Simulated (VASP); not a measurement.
# LuMnIn (P-6m2) in VASP: reference runs

Reference runs on LuMnIn: the cell as given and a disturbed copy.

Everything below comes from runs of VASP 6.6.1. Logs are shortened: lines on timing, memory, paths and dates and some standing lists are left out, and cuts for length are marked.

## Step 1: The crystal as given

It takes space group P-6m2 (No. 187, hexagonal). Conventional cell: a = 4.737 Å, b = 4.737 Å, c = 3.401 Å, α = 90.00°, β = 90.00°, γ = 120.00°. Lu (site symmetry -6m2) has 6 In at 3.22 Å and 6 Mn at 3.22 Å and 2 Lu at 3.40 Å as nearest neighbours. In (site symmetry -6m2) has 3 Mn at 2.73 Å as nearest neighbours. Mn (site symmetry -6m2) has 3 In at 2.73 Å as nearest neighbours.

The cell comes from a database or a generator and needn't be the stable form of this composition.

## Step 2: Single point, PBE, collinear spin, ferromagnetic start

Input file INCAR:

```
PREC = Accurate ; ENCUT = 520
EDIFF = 1E-7 ; ISMEAR = -1
SIGMA = 0.05 ; LREAL = False
LASPH = True ; NELM = 120
ALGO = Normal ; ISIF = 2
LWAVE = False ; LCHARG = True
ISPIN = 2 ; MAGMOM = 0 0 4
LORBIT = 11 ; LMAXMIX = 4
GGA = PE ; LELF = True
LVHAR = True ; NBANDS = 36
```

Input file KPOINTS:

```
regular mesh
0
Gamma
  7 7 8
```

Input file POSCAR:

```
LuMnIn
1.0
    4.7365597518      0.0000000000      0.0000000000
   -2.3682798759      4.1019810716      0.0000000000
    0.0000000000      0.0000000000      3.4007410000
Lu In Mn
1 1 1
Direct
    0.0000000000      0.0000000000      0.0000000000
    0.6666666667      0.3333333333      0.5000000000
    0.3333333333      0.6666666667      0.5000000000
```

Potentials or basis: VASP PAW PBE potentials, release 64 (Lu, In_d, Mn_pv).

Run with:

```console
cat potpaw_PBE.64/Lu/POTCAR potpaw_PBE.64/In_d/POTCAR potpaw_PBE.64/Mn_pv/POTCAR > POTCAR
mpirun -np 1 vasp_std > vasp.out
```

OUTCAR:

```text
PREC = Accurate
   ENCUT = 520
   EDIFF = 1E-7
   ISMEAR = -1
   LREAL = False
   LASPH = True
   NELM = 120
   ISIF = 2
   ISPIN = 2
   LORBIT = 11
   GGA = PE

 ion  position               nearest neighbor table
   1  0.000  0.000  0.000-   2 3.22   3 3.22   2 3.22   3 3.22   3 3.22   3 3.22   2 3.22   2 3.22
                             2 3.22   2 3.22   3 3.22   3 3.22
   2  0.667  0.333  0.500-   3 2.73   3 2.73   3 2.73   1 3.22   1 3.22   1 3.22   1 3.22   1 3.22
                             1 3.22
   3  0.333  0.667  0.500-   2 2.73   2 2.73   2 2.73   1 3.22   1 3.22   1 3.22   1 3.22   1 3.22
                             1 3.22

  LATTYP: Found a hexagonal cell.
 ALAT       =     4.7365597518
 C/A-ratio  =     0.7179770083

  Lattice vectors:

 A1 = (   4.7365597518,   0.0000000000,   0.0000000000)
 A2 = (  -2.3682798759,   4.1019810716,   0.0000000000)
 A3 = (   0.0000000000,   0.0000000000,   3.4007410000)

Analysis of symmetry for initial positions (statically):
=====================================================================
 Subroutine PRICEL returns:
 Original cell was already a primitive cell.

 Routine SETGRP: Setting up the symmetry group for a
 hexagonal supercell.

 Subroutine GETGRP returns: Found 12 space group operations
 (whereof 12 operations were pure point group operations)
 out of a pool of 24 trial point group operations.

The static configuration has the point symmetry D_3h.

Analysis of symmetry for dynamics (positions and initial velocities):
=====================================================================
 Subroutine PRICEL returns:
 Original cell was already a primitive cell.

 Routine SETGRP: Setting up the symmetry group for a
 hexagonal supercell.

 Subroutine GETGRP returns: Found 12 space group operations
 (whereof 12 operations were pure point group operations)
 out of a pool of 24 trial point group operations.

The dynamic configuration has the point symmetry D_3h.

Analysis of structural, dynamic, and magnetic symmetry:
=====================================================================
 Subroutine PRICEL returns:
 Original cell was already a primitive cell.

 Routine SETGRP: Setting up the symmetry group for a
 hexagonal supercell.

 Subroutine GETGRP returns: Found 12 space group operations
 (whereof 12 operations were pure point group operations)
 out of a pool of 24 trial point group operations.

The overall configuration has the point symmetry D_3h.

 Subroutine INISYM returns: Found 12 space group operations
 (whereof 12 operations are pure point group operations),
 and found     1 'primitive' translations

----------------------------------------------------------------------------------------

                                     Primitive cell

  volume of cell :      66.0739

  direct lattice vectors                    reciprocal lattice vectors
     4.736559752  0.000000000  0.000000000     0.211123696  0.121892323  0.000000000
    -2.368279876  4.101981072  0.000000000     0.000000000  0.243784645  0.000000000
     0.000000000  0.000000000  3.400741000     0.000000000  0.000000000  0.294053561

  length of vectors
     4.736559752  4.736559752  3.400741000     0.243784645  0.243784645  0.294053561

  position of ions in fractional coordinates (direct lattice)
     0.000000000  0.000000000  0.000000000
     0.666666667  0.333333333  0.500000000
     0.333333333  0.666666667  0.500000000

  ion indices of the primitive-cell ions
   primitive index   ion index
                 1           1
                 2           2
                 3           3

----------------------------------------------------------------------------------------

 KPOINTS: regular mesh

Automatic generation of k-mesh.
 Grid dimensions read from file:
 generate k-points for:    7    7    8

 Generating k-lattice:

  Cartesian coordinates                     Fractional coordinates (reciprocal lattice)
     0.030160528  0.017413189  0.000000000     0.142857143  0.000000000  0.000000000
     0.000000000  0.034826378  0.000000000     0.000000000  0.142857143  0.000000000
     0.000000000  0.000000000  0.036756695     0.000000000  0.000000000  0.125000000

  Length of vectors
     0.034826378  0.034826378  0.036756695

  Shift w.r.t. Gamma in fractional coordinates (k-lattice)
     0.000000000  0.000000000  0.000000000

 Subroutine IBZKPT returns following result:
 ===========================================

 Found     40 irreducible k-points:

 Following reciprocal coordinates:
            Coordinates               Weight
  0.000000  0.000000  0.000000      1.000000
  0.142857  0.000000  0.000000      6.000000
  0.285714  0.000000  0.000000      6.000000
  0.428571  0.000000  0.000000      6.000000
  0.142857  0.142857  0.000000      6.000000
  0.285714  0.142857  0.000000     12.000000
[... 16 lines left out ...]
  0.428571  0.142857  0.250000     12.000000
  0.285714  0.285714  0.250000     12.000000
 [... further k-points ...]
   k-points           NKPTS =     40   k-points in BZ     NKDIM =     40   number of bands    NBANDS=     36
   number of dos      NEDOS =    301   number of ions     NIONS =      3
   total plane-waves  NPLWV =  36288
   dimension x,y,z NGX =    36 NGY =   36 NGZ =   28
   dimension x,y,z NGXF=    72 NGYF=   72 NGZF=   56
   ions per type =               1   1   1
   NGX,Y,Z   is equivalent  to a cutoff of  12.64, 12.64, 13.69 a.u.
   NGXF,Y,Z  is equivalent  to a cutoff of  25.27, 25.27, 27.38 a.u.
 SYSTEM =  unknown system
   PREC   = accura    normal or accurate (medium, high low for compatibility)
   ISTART =      0    job   : 0-new  1-cont  2-samecut
   ICHARG =      2    charge: 1-file 2-atom 10-const
   ISPIN  =      2    spin polarized calculation?
   LNONCOLLINEAR =      F non collinear calculations
   LSORBIT =      F    spin-orbit coupling
   LASPH  =      T    aspherical Exc in radial PAW
   ENCUT  =  520.0 eV  38.22 Ry    6.18 a.u.   8.81  8.81  6.32*2*pi/ulx,y,z
   NELM   =    120;   NELMIN=  2; NELMDL= -5     # of ELM steps
   EDIFF  = 0.1E-06   stopping-criterion for ELM
   LREAL  =      F    real-space projection
   EDIFFG = 0.1E-05   stopping-criterion for IOM
   NSW    =      0    number of steps for IOM
   IBRION =     -1    ionic relax: 0-MD 1-quasi-New 2-CG
   NFREE  =      0    steps in history (QN), initial steepest desc. (CG)
   ISIF   =      2    stress and relaxation
   ISYM   =      2    0-nonsym 1-usesym 2-fastsym
   POTIM  = 0.5000    time-step for ionic-motion
   TEBEG  =    0.0;   TEEND  =   0.0 temperature during run
   PSTRESS=    0.0 pullay stress
   NELECT =      51.0000    total number of electrons
   NUPDOWN=      -1.0000    fix difference up-down
   EMIN   =  10.00;   EMAX   =-10.00  energy-range for DOS
   EFERMI =   0.00;   METHOD = LEGACY
   ISMEAR =    -1;   SIGMA  =   0.05  broadening in eV -4-tet -1-fermi 0-gaus
   EFERMI_NEDOS =   21; number of points for ismear=-14 and -15
   IALGO  =     38    algorithm
   IMIX   =      4    mixing-type and parameters
     AMIX     =   0.40;   BMIX     =  1.00
     AMIX_MAG =   1.60;   BMIX_MAG =  1.00
  volume/ion in A,a.u.               =      22.02       148.63
  Fermi-wavevector in a.u.,A,eV,Ry     =   1.501717  2.837834 30.683239  2.255154
  Thomas-Fermi vector in A             =   2.613051
   LORBIT       =     11    0 simple, 1 ext, 2 COOP (PROOUT), +10 PAW based schemes
   GGA     = PE    functional components
   LHFCALC =     F    Hartree Fock is set to
   AEXX    =    0.0000 exact exchange contribution
   IVDW    =     0    specifies the selected vdW correction
   LEPSILON=     F    determine dielectric tensor
   LRPA    =     F    only Hartree local field effects (RPA)
 spin polarized calculation
  energy-cutoff  :      520.00
  volume of cell :       66.07
 maximum number of plane-waves:      1824
 NGX is ok and might be reduce to    36
   NGX = 17   NGY = 17   NGZ = 13

 number of electron      50.9999989 magnetization       3.5065587

 Free energy of the ion-electron system (eV)
  ---------------------------------------------------
  ext. energy  EPLUGINS =         0.00000000
  ---------------------------------------------------
  free energy    TOTEN  =       -16.27642879 eV

  energy without entropy =      -16.26354381  energy(sigma->0) =      -16.26998630

 E-fermi :   5.7212     XC(G=0): -11.1191

 val. band max:        5.7152024780   @ k =   0.1429   0.1429   0.3750
 cond. band min:       5.7306703609   @ k =   0.2857   0.2857   0.5000
 fundamental gap:      0.0154678829
 Fermi energy:         5.7211547511

 spin component 1

 k-point     1 :       0.0000    0.0000    0.0000
  band No.  band energies     occupation
      1     -50.5968      1.00000
      2     -44.2433      1.00000
      3     -44.2433      1.00000
      4     -44.1210      1.00000
      5     -21.2634      1.00000
      6     -21.2634      1.00000
[... 28 lines left out ...]
     35      13.0184      0.00000
     36      13.4376      0.00000
[... 866 lines left out ...]
      6     -21.2535      1.00000
[... 28 lines left out ...]
     35      13.2486      0.00000
     36      14.6854      0.00000

 [... further k-points ...]

 spin component 2

 k-point     1 :       0.0000    0.0000    0.0000
  band No.  band energies     occupation
      1     -50.6444      1.00000
      2     -40.4612      1.00000
      3     -40.4612      1.00000
      4     -40.3232      1.00000
      5     -21.3323      1.00000
      6     -21.3323      1.00000
[... 28 lines left out ...]
     35      13.2722      0.00000
     36      13.7001      0.00000
[... 866 lines left out ...]
      6     -21.3256      1.00000
[... 28 lines left out ...]
     35      13.7722      0.00000
     36      14.9777      0.00000

 [... further k-points ...]

------------------------ aborting loop because EDIFF is reached ----------------------------------------

  FORCE on cell =-STRESS in cart. coord.  units (eV):
  Direction    XX          YY          ZZ          XY          YZ          ZX
  --------------------------------------------------------------------------------------
  -------------------------------------------------------------------------------------
  Total        0.0148490      0.0148490      0.0300557      0.0000000     -0.0000000      0.0000000
  in kB        0.3600619      0.3600619      0.7287969      0.0000000     -0.0000000      0.0000000
  external PRESSURE =       0.4829735 kB  Pullay stress =       0.0000000 kB

 VOLUME and BASIS-vectors are now :
 -----------------------------------------------------------------------------
  energy-cutoff  :      520.00
  volume of cell :       66.07
      direct lattice vectors                 reciprocal lattice vectors
     4.736559752  0.000000000  0.000000000     0.211123696  0.121892323  0.000000000
    -2.368279876  4.101981072  0.000000000     0.000000000  0.243784645  0.000000000
     0.000000000  0.000000000  3.400741000     0.000000000  0.000000000  0.294053561

 POSITION                                       TOTAL-FORCE (eV/Angst)
 -----------------------------------------------------------------------------------
      0.00000      0.00000      0.00000        -0.000000     -0.000000      0.000000
      2.36828      1.36733      1.70037        -0.000000     -0.000000      0.000000
     -0.00000      2.73465      1.70037         0.000000      0.000000      0.000000
 -----------------------------------------------------------------------------------
    total drift:                                0.000000     -0.000000     -0.000000

  FREE ENERGIE OF THE ION-ELECTRON SYSTEM (eV)
  ---------------------------------------------------
  free  energy   TOTEN  =       -16.2764287901 eV

  energy  without entropy=      -16.2635438116  energy(sigma->0) =      -16.26998630

 total charge

# of ion       s       p       d       f       tot
--------------------------------------------------
    1        2.265   6.067   0.785  13.968  23.086
    2        0.897   0.858   9.836   0.000  11.591
    3        0.314   6.209   4.934   0.000  11.457
--------------------------------------------------
tot          3.477  13.133  15.555  13.968  46.133

 magnetization (x)

# of ion       s       p       d       f       tot
--------------------------------------------------
    1       -0.024  -0.008  -0.119   0.005  -0.146
    2       -0.010  -0.028   0.003   0.000  -0.035
    3        0.039   0.034   3.547   0.000   3.620
--------------------------------------------------
tot          0.005  -0.002   3.431   0.005   3.439
```

Run time: 88 s. Hardware: 1 thread of Intel Xeon 6975P-C (Granite Rapids), shared host; peak memory 0.33 GiB.

What came out:

| Property | Result |
| --- | --- |
| Free energy | -16.2764 eV |
| Pressure | 0.0 GPa |
| Band gap on the k mesh | none (metal or under the smearing width) |
| Net moment | 3.51 μB per cell |
| Site moments | Lu -0.15; In -0.04; Mn +3.62 μB |
| Valence electrons inside the program's atomic spheres | Lu 23.09; In 11.59; Mn 11.46 |

Caveat: spin-orbit coupling is left out, which moves the levels of the heavy elements.

## Step 3: Single point, PBE, collinear spin, ferromagnetic start (atoms moved at random, drawn with an rms of 0.05 Å)

Input file INCAR:

```
SYSTEM = LuMnIn
PREC = Accurate
ENCUT = 520
EDIFF = 1E-7
ISMEAR = -1
SIGMA = 0.05
LREAL = .False.
LASPH = .True.
NELM = 150
ALGO = Normal
ISIF = 2
LWAVE = .False.
LCHARG = .False.
ISPIN = 2
MAGMOM = 0 0 4
LORBIT = 11
LMAXMIX = 4
GGA = PE
NBANDS = 36
```

Input file KPOINTS:

```
Automatic mesh
0
Gamma
  7 7 8
  0 0 0
```

Input file POSCAR:

```
LuMnIn
1.0
    4.7365597518      0.0000000000      0.0000000000
   -2.3682798759      4.1019810716      0.0000000000
    0.0000000000      0.0000000000      3.4007410000
Lu In Mn
1 1 1
Direct
   -0.0020100000      0.0061170000      0.0307410000
    0.6717730000      0.3225180000      0.4932210000
    0.3286480000      0.6634670000      0.4974930000
```

Potentials or basis: VASP PAW PBE potentials, release 64 (Lu, In_d, Mn_pv).

Run with:

```console
cat potpaw_PBE.64/Lu/POTCAR potpaw_PBE.64/In_d/POTCAR potpaw_PBE.64/Mn_pv/POTCAR > POTCAR
mpirun -np 1 vasp_std > vasp.out
```

OUTCAR:

```text
SYSTEM = LuMnIn
   PREC = Accurate
   ENCUT = 520
   EDIFF = 1E-7
   ISMEAR = -1
   LREAL = .False.
   LASPH = .True.
   NELM = 150
   ISIF = 2
   ISPIN = 2
   LORBIT = 11
   GGA = PE

 ion  position               nearest neighbor table
   1  0.998  0.006  0.031-   2 3.07   3 3.13   3 3.17   2 3.18   3 3.19   2 3.21   2 3.22   3 3.25
                             3 3.29   3 3.30   2 3.32   2 3.35
   2  0.672  0.323  0.493-   3 2.70   3 2.70   3 2.81   1 3.07   1 3.18   1 3.21   1 3.22   1 3.32
                             1 3.35
   3  0.329  0.663  0.497-   2 2.70   2 2.70   2 2.81   1 3.13   1 3.17   1 3.19   1 3.25   1 3.29
                             1 3.30

  LATTYP: Found a hexagonal cell.
 ALAT       =     4.7365597518
 C/A-ratio  =     0.7179770083

[... 2099 lines left out ...]
    -2.368279876  4.101981072  0.000000000     0.000000000  0.243784645  0.000000000
     0.000000000  0.000000000  3.400741000     0.000000000  0.000000000  0.294053561

 POSITION                                       TOTAL-FORCE (eV/Angst)
 -----------------------------------------------------------------------------------
      4.71255      0.02509      0.10454         0.311949     -0.303086     -0.558602
      2.41808      1.32296      1.67732        -0.584211      0.384396      0.304519
     -0.01461      2.72153      1.69184         0.272263     -0.081311      0.254084
 -----------------------------------------------------------------------------------
    total drift:                               -0.000803     -0.000565     -0.000706

  FREE ENERGIE OF THE ION-ELECTRON SYSTEM (eV)
  ---------------------------------------------------
  free  energy   TOTEN  =       -16.2110272145 eV

  energy  without entropy=      -16.1977723157  energy(sigma->0) =      -16.20439977

 total charge

# of ion       s       p       d       f       tot
--------------------------------------------------
    1        2.267   6.068   0.790  13.968  23.093
    2        0.900   0.860   9.836   0.000  11.596
    3        0.316   6.209   4.935   0.000  11.460
--------------------------------------------------
tot          3.483  13.137  15.561  13.968  46.149

 magnetization (x)

# of ion       s       p       d       f       tot
--------------------------------------------------
    1       -0.024  -0.008  -0.118   0.005  -0.144
    2       -0.010  -0.027   0.003   0.000  -0.034
    3        0.039   0.034   3.543   0.000   3.616
--------------------------------------------------
tot          0.005  -0.001   3.428   0.005   3.437
```

stdout:

```text
POSCAR found type information on POSCAR LuInMn
 POSCAR found :  3 types and       3 ions
 scaLAPACK will be used
 LDA part: xc-table for (Slater+PW92), standard interpolation
 POSCAR, INCAR and KPOINTS ok, starting setup
 FFT: planning ... GRIDC
 FFT: planning ... GRID_SOFT
 FFT: planning ... GRID
 WAVECAR not read
 entering main loop
```

It took 6.5 min on 1 thread of Intel Xeon 6975P-C (Granite Rapids), shared host; peak memory 0.81 GiB.

What came out:

```
Free energy                                           : -16.2110 eV
Pressure                                              : 0.5 GPa
Largest force                                         : 0.763 eV/Å
Band gap on the k mesh                                : none (metal or under the smearing width)
Net moment                                            : 3.51 μB per cell
Site moments                                          : Lu -0.14; In -0.03; Mn +3.62 μB
Valence electrons inside the program's atomic spheres : Lu 23.09; In 11.60; Mn 11.46
```

Forces in eV/Å, atoms in the order of the input:
```
Lu   0.312 -0.303 -0.559
In  -0.584  0.384  0.305
Mn   0.272 -0.081  0.254
```

Stress tensor (GPa, compression positive):
```
 0.81  0.12 -0.21
 0.12  0.36  0.21
-0.21  0.21  0.26
```

Caveat: spin-orbit coupling is left out, which moves the levels of the heavy elements.
